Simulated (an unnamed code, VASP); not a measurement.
## AlP in two plane-wave programs

Wanted: the spread between two codes on one cell, functional and k mesh. The cell is taken from a series of runs on this material, whose earlier steps may have relaxed, scaled, displaced or heated it; both programs get it as it stands.

Main program and level: unnamed code; plane waves, with VASP 6.6.1 beside it; LDA.

## (1) Starting point

The structure is orthorhombic, space group Imm2 (No. 44). The conventional cell has a = 3.804 Å, b = 3.843 Å, c = 5.461 Å, α = 90.00°, β = 90.00°, γ = 90.00°. Nearest to Al lie 4 P at 2.35 Å. Nearest to P lie 4 Al at 2.35 Å. Farther neighbours are not listed.

## (2) VASP: zone-centre phonons, LDA, pair 1

Second derivatives magnify differences that forces hide, and they need a tight electronic threshold.

Lines of VASP's logs that name or quote its potential files are left out.

Contents of INCAR:

```
SYSTEM = AlP
PREC = Accurate
ENCUT = 500
EDIFF = 1E-08
NELM = 120
ISMEAR = 0
SIGMA = 0.01
LREAL = .FALSE.
ALGO = Normal
GGA = CA
NBANDS = 10
LORBIT = 11
LWAVE = .FALSE.
LCHARG = .FALSE.
ISIF = 2
IBRION = 8
LASPH = .TRUE.
GGA_COMPAT = .FALSE.
EFERMI = MIDGAP
KPAR = 2
```

Contents of POSCAR:

```
AlP
1.0
   -0.0139584346      2.7037379594      2.7304629138
    2.7037379594     -0.0139584346      2.7304629138
    2.6897795248      2.6897795248      0.0000000000
Al P
1 1
Direct
    0.0007895670      0.0007895670      0.9992104330
    0.7492104330      0.7492104330      0.7507895670
```

Contents of KPOINTS:

```
Automatic mesh
0
Gamma
12 12 12
0 0 0
```

The projector-augmented-wave data sets are Al and P (LDA family, release 64).

Run with:

```sh
> mpirun -np 2 vasp_std
```

Numbers of over 12 decimals in the logs are rounded to 6 here.

The log of the run:

```text
[banner, memory and clock lines left out]
running    2 mpi-ranks, on    1 nodes
 distrk:  each k-point on    1 cores,    2 groups
 distr:  one band on    1 cores,    1 groups

 POSCAR found type information on POSCAR AlP
 POSCAR found :  2 types and       2 ions
 LDA part: xc-table for (Slater(with rela. corr.)+CA(PZ))
 , standard interpolation
 POSCAR, INCAR and KPOINTS ok, starting setup
 FFT: planning ... GRIDC
 FFT: planning ... GRID_SOFT
 FFT: planning ... GRID
 WAVECAR not read
 entering main loop
       N       E                     dE             d eps       ncg     rms          rms(c)
DAV:   1     0.100775363267E+02    0.10078E+02   -0.30697E+03  5680   0.591E+02
DAV:   2    -0.110596783934E+02   -0.21137E+02   -0.20129E+02  7428   0.899E+01
DAV:   3    -0.118454905308E+02   -0.78581E+00   -0.78458E+00  7022   0.177E+01
DAV:   4    -0.118512219994E+02   -0.57315E-02   -0.57308E-02  7010   0.181E+00
DAV:   5    -0.118512823942E+02   -0.60395E-04   -0.60394E-04  6942   0.171E-01    0.472E+00
DAV:   6    -0.114833069137E+02    0.36798E+00   -0.72935E-01  6242   0.337E+00    0.295E+00
DAV:   7    -0.114168707343E+02    0.66436E-01   -0.23480E-01  7036   0.205E+00    0.146E+00
DAV:   8    -0.114118336117E+02    0.50371E-02   -0.17914E-02  6050   0.663E-01    0.185E-01
DAV:   9    -0.114116696128E+02    0.16400E-03   -0.11864E-03  6170   0.186E-01    0.566E-02
DAV:  10    -0.114116823370E+02   -0.12724E-04   -0.42226E-05  6542   0.367E-02    0.178E-02
DAV:  11    -0.114116844762E+02   -0.21392E-05   -0.48531E-06  6618   0.127E-02    0.136E-02
DAV:  12    -0.114116842246E+02    0.25160E-06   -0.14746E-06  6202   0.527E-03    0.163E-03
DAV:  13    -0.114116842207E+02    0.39178E-08   -0.57821E-08  6308   0.141E-03
   1 F= -.11411684E+02 E0= -.11411684E+02  d E =0.000000E+00
 Linear response reoptimize wavefunctions to high precision
DAV:   1    -0.114116842207E+02    0.31662E-10   -0.19238E-09  5864   0.269E-04
DAV:   2    -0.114116842207E+02   -0.35811E-11   -0.69989E-11  3212   0.616E-05
 Linear response DOF=           4
 Linear response progress:
  Degree of freedom:   1/  4
       N       E                     dE             d eps       ncg     rms          rms(c)
RMM:   1    -0.716172220961E-02   -0.71617E-02   -0.13055E-03 42409   0.572E-01
RMM:   2    -0.593271189351E-02    0.12290E-02   -0.46378E-04 26938   0.136E-01    0.686E-02
RMM:   3    -0.586811676909E-02    0.64595E-04   -0.28024E-05 28674   0.294E-02    0.403E-02
RMM:   4    -0.586431580847E-02    0.38010E-05   -0.24120E-05 27792   0.269E-02    0.610E-03
RMM:   5    -0.585463846558E-02    0.96773E-05   -0.90755E-07 29174   0.624E-03    0.920E-04
RMM:   6    -0.585279343192E-02    0.18450E-05    0.11749E-08 29647   0.106E-03    0.400E-04
RMM:   7    -0.585129763656E-02    0.14958E-05    0.23911E-08 29572   0.380E-04    0.756E-05
RMM:   8    -0.585129435302E-02    0.32835E-08    0.27182E-08 30269   0.729E-05    0.293E-05
 first order change of Fermi-energy   0.56172E-05
 force on displaced ion       1 direction 1 : -10.388  -0.049   0.000
 Linear response progress:
  Degree of freedom:   2/  4
       N       E                     dE             d eps       ncg     rms          rms(c)
RMM:   1    -0.712260479133E-02   -0.71226E-02   -0.34896E-04 13255   0.575E-01
RMM:   2    -0.598161531525E-02    0.11410E-02   -0.45715E-04  8717   0.135E-01    0.695E-02
RMM:   3    -0.591786964692E-02    0.63746E-04   -0.28414E-05  9210   0.301E-02    0.407E-02
RMM:   4    -0.591752676320E-02    0.34288E-06   -0.24890E-05  8898   0.272E-02    0.653E-03
RMM:   5    -0.590843533951E-02    0.90914E-05   -0.90486E-07  9351   0.642E-03    0.939E-04
RMM:   6    -0.590670362033E-02    0.17317E-05   -0.43944E-08  9503   0.108E-03    0.406E-04
RMM:   7    -0.590516980970E-02    0.15338E-05   -0.34757E-08  9480   0.389E-04    0.781E-05
RMM:   8    -0.590516418992E-02    0.56198E-08    0.91201E-10  9688   0.725E-05    0.304E-05
 first order change of Fermi-energy   0.13901E+01
 force on displaced ion       1 direction 3 :   0.000   0.000 -10.469
 Linear response progress:
  Degree of freedom:   3/  4
       N       E                     dE             d eps       ncg     rms          rms(c)
RMM:   1    -0.501865316669E-01   -0.50187E-01    0.38956E-02 41273   0.148E+00
RMM:   2    -0.490085074562E-01    0.11780E-02   -0.10507E-03 26838   0.215E-01    0.115E-01
RMM:   3    -0.492664915675E-01   -0.25798E-03   -0.14781E-04 27985   0.587E-02    0.610E-02
RMM:   4    -0.497220995265E-01   -0.45561E-03   -0.97802E-05 27955   0.445E-02    0.141E-02
RMM:   5    -0.497161764504E-01    0.59231E-05   -0.56711E-06 29104   0.136E-02    0.600E-03
RMM:   6    -0.497168652133E-01   -0.68876E-06   -0.54013E-08 29988   0.184E-03    0.519E-03
RMM:   7    -0.497203091559E-01   -0.34439E-05   -0.89982E-08 29489   0.105E-03    0.824E-04
RMM:   8    -0.497195390803E-01    0.77008E-06   -0.12584E-08 30564   0.198E-04    0.140E-04
RMM:   9    -0.497192552662E-01    0.28381E-06   -0.32153E-09 29893   0.675E-05    0.158E-05
RMM:  10    -0.497192732235E-01   -0.17957E-07   -0.62760E-08 31830   0.125E-05    0.940E-06
RMM:  11    -0.497192921268E-01   -0.18903E-07   -0.24012E-08 30232   0.435E-06    0.178E-06
RMM:  12    -0.497192878327E-01    0.42941E-08    0.25201E-09 20967   0.212E-06    0.442E-07
 first order change of Fermi-energy   0.99426E-04
 force on displaced ion       2 direction 1 : -10.387  -0.048   0.000
 Linear response progress:
  Degree of freedom:   4/  4
       N       E                     dE             d eps       ncg     rms          rms(c)
RMM:   1    -0.502285006396E-01   -0.50229E-01    0.40093E-02 13026   0.148E+00
RMM:   2    -0.491085143770E-01    0.11200E-02   -0.10816E-03  8675   0.217E-01    0.117E-01
RMM:   3    -0.493678184806E-01   -0.25930E-03   -0.15530E-04  8957   0.599E-02    0.616E-02
RMM:   4    -0.498284680890E-01   -0.46065E-03   -0.10216E-04  8955   0.453E-02    0.143E-02
RMM:   5    -0.498229622285E-01    0.55059E-05   -0.63326E-06  9329   0.138E-02    0.607E-03
RMM:   6    -0.498237227348E-01   -0.76051E-06   -0.84068E-08  9569   0.187E-03    0.524E-03
RMM:   7    -0.498272019100E-01   -0.34792E-05   -0.64565E-08  9418   0.106E-03    0.780E-04
RMM:   8    -0.498265320806E-01    0.66983E-06   -0.84360E-09  9772   0.195E-04    0.140E-04
RMM:   9    -0.498263117665E-01    0.22031E-06   -0.55734E-09  9624   0.529E-05    0.213E-05
RMM:  10    -0.498263371119E-01   -0.25345E-07   -0.58775E-08 10074   0.990E-06    0.858E-06
RMM:  11    -0.498263210885E-01    0.16023E-07   -0.12578E-08  9660   0.687E-06    0.438E-06
RMM:  12    -0.498263257453E-01   -0.46569E-08   -0.30547E-08  8449   0.244E-06    0.865E-07
 first order change of Fermi-energy  -0.13895E+01
 force on displaced ion       2 direction 3 :   0.000   0.000 -10.468
 Linear response finished
```

Parts of OUTCAR (step 2):

```text
ion  position               nearest neighbor table
   1  0.001  0.001  0.999-   2 2.35   2 2.35   2 2.35   2 2.35
   2  0.749  0.749  0.751-   1 2.35   1 2.35   1 2.35   1 2.35

  LATTYP: Found a body centered orthorhombic cell.
 ALAT       =     3.8039226838
 B/A-ratio  =     1.0103788690
 C/A-ratio  =     1.4356037916

 Subroutine GETGRP returns: Found  4 space group operations
 (whereof  4 operations were pure point group operations)

The static configuration has the point symmetry C_2v.

 Found    280 irreducible k-points:

   k-points           NKPTS =    280   k-points in BZ     NKDIM =    280   number of bands    NBANDS=     10

   dimension x,y,z NGX =    28 NGY =   28 NGZ =   28
   dimension x,y,z NGXF=    56 NGYF=   56 NGZF=   56

   ENCUT  =  500.0 eV  36.75 Ry    6.06 a.u.   7.01  7.01  6.94*2*pi/ulx,y,z

   NELECT =       8.0000    total number of electrons

 k-points in reciprocal lattice and weights: Automatic mesh
   0.00000000  0.00000000  0.00000000       0.001
   0.08333333 -0.00000000  0.00000000       0.002
   0.16666667  0.00000000  0.00000000       0.002
   0.25000000  0.00000000  0.00000000       0.002
   0.33333333  0.00000000  0.00000000       0.002
   0.41666667 -0.00000000  0.00000000       0.002
   0.50000000  0.00000000  0.00000000       0.001
   0.08333333  0.08333333  0.00000000       0.001
   0.16666667  0.08333333  0.00000000       0.002
[...]
0.25000000  0.25000000  0.50000000       0.001
  -0.25000000  0.25000000  0.50000000       0.001

 average (electrostatic) potential at core
       1 -73.0666       2 -83.5736

  Total        0.1730582      0.1730582      0.0127730      0.1618834      0.0000000      0.0000000
  in kB        6.9457468      6.9457468      0.5126474      6.4972413      0.0000000      0.0000000
  external PRESSURE =       4.8013803 kB  Pullay stress =       0.0000000 kB

  energy-cutoff  :      500.00
  volume of cell :       39.92
      direct lattice vectors                 reciprocal lattice vectors
    -0.013958435  2.703737959  2.730462914    -0.183979344  0.183979344  0.183119132
     2.703737959 -0.013958435  2.730462914     0.183979344 -0.183979344  0.183119132
     2.689779525  2.689779525  0.000000000     0.185888842  0.185888842 -0.183119132

 POSITION                                       TOTAL-FORCE (eV/Angst)
 -----------------------------------------------------------------------------------
      2.68978      2.68978      0.00431         0.000000      0.000000      0.001214
      4.03467      4.03467      4.09138        -0.000000     -0.000000     -0.001214
 -----------------------------------------------------------------------------------
    total drift:                                0.000000      0.000000      0.000026

 Eigenvectors and eigenvalues of the dynamical matrix
 ----------------------------------------------------

   1 f  =   13.320230 THz    83.693475 2PiTHz  444.315055 cm-1    55.088021 meV
             X         Y         Z           dx          dy          dz
      2.689780  2.689780  0.004312     0.000000    0.000000    0.731078
      4.034669  4.034669  4.091383    -0.000000   -0.000000   -0.682294

   2 f  =   13.299581 THz    83.563734 2PiTHz  443.626281 cm-1    55.002624 meV
             X         Y         Z           dx          dy          dz
      2.689780  2.689780  0.004312    -0.516960   -0.516960    0.000000
      4.034669  4.034669  4.091383     0.482445    0.482445   -0.000000

   3 f  =   13.237261 THz    83.172162 2PiTHz  441.547492 cm-1    54.744887 meV
             X         Y         Z           dx          dy          dz
      2.689780  2.689780  0.004312     0.516935   -0.516935    0.000000
      4.034669  4.034669  4.091383    -0.482471    0.482471   -0.000000

   4 f/i=    0.000074 THz     0.000467 2PiTHz    0.002481 cm-1     0.000308 meV
             X         Y         Z           dx          dy          dz
      2.689780  2.689780  0.004312    -0.482471    0.482471   -0.000000
      4.034669  4.034669  4.091383    -0.516935    0.516935   -0.000000

   5 f/i=    0.000340 THz     0.002138 2PiTHz    0.011350 cm-1     0.001407 meV
             X         Y         Z           dx          dy          dz
      2.689780  2.689780  0.004312     0.000000   -0.000000   -0.682294
      4.034669  4.034669  4.091383     0.000000   -0.000000   -0.731078

   6 f/i=    0.000602 THz     0.003782 2PiTHz    0.020078 cm-1     0.002489 meV
             X         Y         Z           dx          dy          dz
      2.689780  2.689780  0.004312     0.482445    0.482445    0.000000
      4.034669  4.034669  4.091383     0.516959    0.516960    0.000000

 ELASTIC MODULI CONTR FROM IONIC RELAXATION (kBar)
 Direction    XX          YY          ZZ          XY          YZ          ZX
 --------------------------------------------------------------------------------
 XX          -0.1302     -0.1302     -0.2757     -6.1347     -0.0000      0.0000
 YY          -0.1302     -0.1302     -0.2757     -6.1347     -0.0000      0.0000
 ZZ          -0.2757     -0.2757     -0.5838    -12.9901     -0.0000      0.0000
 XY          -6.1347     -6.1347    -12.9901   -289.0273     -0.0000      0.0000
 YZ          -0.0000     -0.0000     -0.0000     -0.0000   -295.9006    -13.6748
 ZX           0.0000      0.0000      0.0000      0.0000    -13.6748   -287.4638
 --------------------------------------------------------------------------------
```

Energies printed during the response cycles are not total energies of the cell.

## (3) the unnamed code: zone-centre phonons, LDA, pair 1

The unnamed code runs on its PAW soft_1 files.

The same cell, functional (in two slightly different forms) and mesh now go to the unnamed code, which takes its cutoff from its data sets.

Contents of input.yaml:

```yaml
crystal:
  lattice:
    - [-0.0139584346, 2.7037379594, 2.7304629138]
    - [2.7037379594, -0.0139584346, 2.7304629138]
    - [2.6897795248, 2.6897795248, 0.0]
  atoms:
    - { symbol: Al, position: [0.000789567, 0.000789567, -0.000789567] }
    - { symbol: P, position: [0.749210433, 0.749210433, 0.750789567] }
kpoints:
  mp_grid: { grid: [12, 12, 12] }
hamiltonian:
  xc: lda
  pseudopotentials: { kind: paw, paw: { folder: soft_1 }, xc_functional: pbe }
scf:
  occupations: { method: fixed }
output:
  eigenvalues: true
phonons:
  method: dfpt
```

Run with:

```sh
> dft run input.yaml --threads 4 --pin off --max-ram 10240MiB --backend cpu --events-out ev --progress --plain --runs-dir out
```

The log of the run:

```text
zone centre: on kpoints.mp_grid the ground state, and the responses unless they are solved on pairs of k-points, stand on 476 of the mesh's 1728 k-points, reduced under 2 symmetry operations, with k and −k counted as one. Each operation leaves every solved displacement unchanged or reverses it
Engine: dft, aarch64-unknown-linux-gnu
Pseudopotentials: kind: paw
Pseudopotential: Al, paw, valence charge 3, recommended cutoff 420 eV (normal), soft_1/Al.paw
Pseudopotential: P, paw, valence charge 5, recommended cutoff 420 eV (normal), soft_1/P.paw
Functional definition: SPW92
  exchange = slater_x
  correlation = pw_c
Crystal: 2 atoms, lattice volume = 39.919 Å³
Basis set: ecut = 420 eV, 757 PW (Γ), exchange–correlation on 54×54×54 points (8 copies of the dense FFT grid, shifted against one another)
Bands: 8, of which v1, the nominal top of the filled ones, is band 4 counted from 1 (3 counted from 0)
Symmetry: 4 space group operations
k-points: 476 of 1728 (irreducible under 2 space group operations, time reversal used)
Non-local potential: Al, projectors of the file, l = 0: 2, l = 1: 2, l = 2: 1
Non-local potential: P, projectors of the file, l = 0: 2, l = 1: 2, l = 2: 1
PAW form: soft (Blöchl's): semilocal exchange-correlation on the pseudo side does not see the compensation charge
PAW frozen core: Al, regenerated for the run's functional, and the local potential with it (the file was generated under x = pbe(κ = 0.804, μ = 0.219515), c = pbe(β = 0.066725))
PAW frozen core: P, regenerated for the run's functional, and the local potential with it (the file was generated under x = pbe(κ = 0.804, μ = 0.219515), c = pbe(β = 0.066725))
PAW one-centre angular grid: Al, 110 points (default); XC on 64 Gauss nodes
PAW one-centre angular grid: P, 110 points (default); XC on 64 Gauss nodes
Initial density: superposition of atomic densities (chi_scale 0.1, normalization cell, long waves kept (reshape's long-wave potential 0.00 eV rms))
Initial wavefunctions: pseudopotential atomic-orbital guess
Functional: x = slater, c = lda
SCF iter   1: F=—  HF=-1240.427741 eV  |F-HF|=—  |Δ(HF+E_count)|=         —  Δρ=4.55e-2  dr2=1.08e0  ethr=3.10e-3  ⟨swp⟩=5.4  Hψ=28276  notcnv=0  defer=913
preconditioner: auto → none  [insulator: Δε(μ)=2.059 eV  Ē_g=10.266 eV  n_scr=8 (ndim 8)  ℏωp=16.6 eV  f_vac=0.000  ε∞_Penn≈3.6]
SCF iter   2: F=—  HF=-1240.072039 eV  |F-HF|=—  |Δ(HF+E_count)|=   3.56e-1  Δρ=1.80e-2  dr2=9.09e-2  ethr=3.10e-3  ⟨swp⟩=3.4  Hψ=11067  notcnv=0  defer=896
SCF iter   3: F=—  HF=-1240.043086 eV  |F-HF|=—  |Δ(HF+E_count)|=   2.90e-2  Δρ=5.92e-3  dr2=1.09e-2  ethr=1.14e-3  ⟨swp⟩=2.0  Hψ=4644  notcnv=0  defer=938
SCF iter   4: F=—  HF=-1240.039678 eV  |F-HF|=—  |Δ(HF+E_count)|=   3.41e-3  Δρ=5.25e-4  dr2=1.12e-4  ethr=1.36e-4  ⟨swp⟩=3.0  Hψ=5926  notcnv=0  defer=942
SCF iter   5: F=—  HF=-1240.039649 eV  |F-HF|=—  |Δ(HF+E_count)|=   2.92e-5  Δρ=4.82e-5  dr2=1.15e-6  ethr=1.40e-6  ⟨swp⟩=2.5  Hψ=6491  notcnv=0  defer=940
SCF iter   6: F=—  HF=-1240.039649 eV  |F-HF|=—  |Δ(HF+E_count)|=   5.54e-7  Δρ=1.60e-5  dr2=8.02e-8  ethr=1.43e-8  ⟨swp⟩=2.4  Hψ=6058  notcnv=0  defer=771
SCF iter   7: F=—  HF=-1240.039649 eV  |F-HF|=—  |Δ(HF+E_count)|=   2.22e-8  Δρ=4.61e-6  dr2=6.28e-9  ethr=1.00e-9  ⟨swp⟩=2.3  Hψ=5401  notcnv=0  defer=771
SCF iter   8: F=-1240.039649 eV  HF=-1240.039649 eV  |F-HF|=1.09e-11  |Δ(HF+E_count)|=   1.99e-9  Δρ=2.30e-7  dr2=1.54e-11  ethr=1.25e-12  ⟨swp⟩=10.1  Hψ=36928  notcnv=0
SCF 1 converged in 8 iterations: F = -1240.039649 eV  dr2 = 1.54e-11
  greatest PAW one-centre occupation: 0.771 electrons in one spin orbital (limit 2), on the P atom at site 1 (counted from 0), in its partial waves of l = 0
DFPT response loops at Γ: preconditioner auto → none (the input reference at scf.mixing.eps_inf says where Resta's filter doesn't serve); β = 0.50; Broyden in place of MSR1
SCF converged after 8 iterations
Free energy (F): -1240.039649 eV
Harris-Foulkes:  -1240.039649 eV  (|F-HF|=1.09e-11)
Internal energy: -1240.039649 eV  (E = F + TS)
E sigma→0 (E₀):  -1240.039649 eV
Fermi energy:    5.101187 eV
--- Per-component energies (eV) ---
  E_band       = 4.267656
  E_kinetic    = 92.724493
  E_local      = -78.546809  (includes V_loc(G=0)·N_el)
  E_nonlocal   = 44.680756
  E_hartree    = 24.525979
  E_xc         = -110.110680
  E_vxc        = -91.398493  (∫ρ·V_xc dr)
  E_paw        = -974.677368  (= ΣΔE_a)
  E_vpaw       = -12.244266  (= ΣTr[D̂ρ^β])
  E_aug_tail   = -0.000003  (compensation charges beyond the density's cutoff)
  E_ewald      = -238.809085
  E_core_change = 0.173068  (= ΣΔE_core)
  E_smearing   = -0.000000  (= −TS)
  E_closure    = -0.000000  (closes the sum)
  Σ components = -1240.039649   (vs F -1240.039649, Δ=0.00e0)
--- Band table (eV; the first three rows and the last of 476) ---
  k-point 0: bands = ["-6.5780", "5.0067", "5.0100", "5.1012", "8.2980", "9.4720", "9.5560", "9.6035"]
  k-point 1: bands = ["-6.4981", "4.4211", "4.9400", "4.9639", "8.6170", "9.6162", "9.7040", "9.7646"]
  k-point 2: bands = ["-6.2641", "3.1570", "4.7693", "4.7746", "8.5718", "9.9296", "9.9940", "10.7193"]
  k-point 475: bands = ["-4.1750", "-0.4228", "2.8683", "2.9981", "6.4784", "7.4329", "16.0805", "16.1101"]
--- Phonons (Γ-DFPT): 4 representative perturbations + reference, on 476 of 1728 k-points (Σ response iterations 12) ---
  k mesh reduced under 2 symmetry operations, with k and −k counted as one. Each operation leaves every solved displacement unchanged or reverses it
  ASR residual: 1.906e-4 → 0.000e0 eV/Å²; symmetrization residual: 4.072e-7 eV/Å²
  ASR residual per site (eV/Å²): 3.88e-5 1.91e-4
  Γ frequencies (cm⁻¹): 0.00 0.00 0.00 440.96 443.05 443.75
  non-analytic LO–TO correction: not included (Born effective charges unavailable; polar crystals: no LO–TO splitting at Γ)
```

It took 14 s on 4 threads of Arm Neoverse V2, shared host; peak memory 0.66 GiB.

In the SCF lines HF is the Harris–Foulkes energy and dr2 the Hartree energy of the density residual, in eV; the loop may stop once dr2 is under the threshold and the program's other checks hold. Hψ counts applications of the Hamiltonian.

## (4) Side by side

Known differences besides the potentials themselves: the two LDA forms differ slightly; fixed occupations in the unnamed code, narrow Gaussian smearing in VASP; the cutoff is 420 eV in the unnamed code and 500 eV in VASP; VASP's log shows a relativistic correction to its local exchange, the unnamed code's none. Total energies have different zeros and are not compared.

The two programs side by side:

| quantity | unnamed code | VASP | difference |
| --- | --- | --- | --- |
| optical mode 1 (cm⁻¹) | 441.0 | 441.5 | -0.13 % |
| optical mode 2 (cm⁻¹) | 443.1 | 443.6 | -0.13 % |
| optical mode 3 (cm⁻¹) | 443.8 | 444.3 | -0.13 % |

Modes are paired by rising frequency, not by their patterns, so a pair may set unlike modes beside each other; they are those without the splitting of longitudinal modes.

(Continued in part 2 of 2.)

[Lines on the potential files, build, host, timing and source positions are cut from VASP's logs without a mark.]

[Logs are printed without paths, hosts, clocks, repeated set-up lines and the standing remarks that a program may print on its own settings, such as how far it seeks lower states.]

[Hosts, paths, dates, database ids (printed as entryN), source tags and the programs' standing remarks are cut or masked in the printed files.]

[VASP runs that did not converge can be left out without a line of their own.]
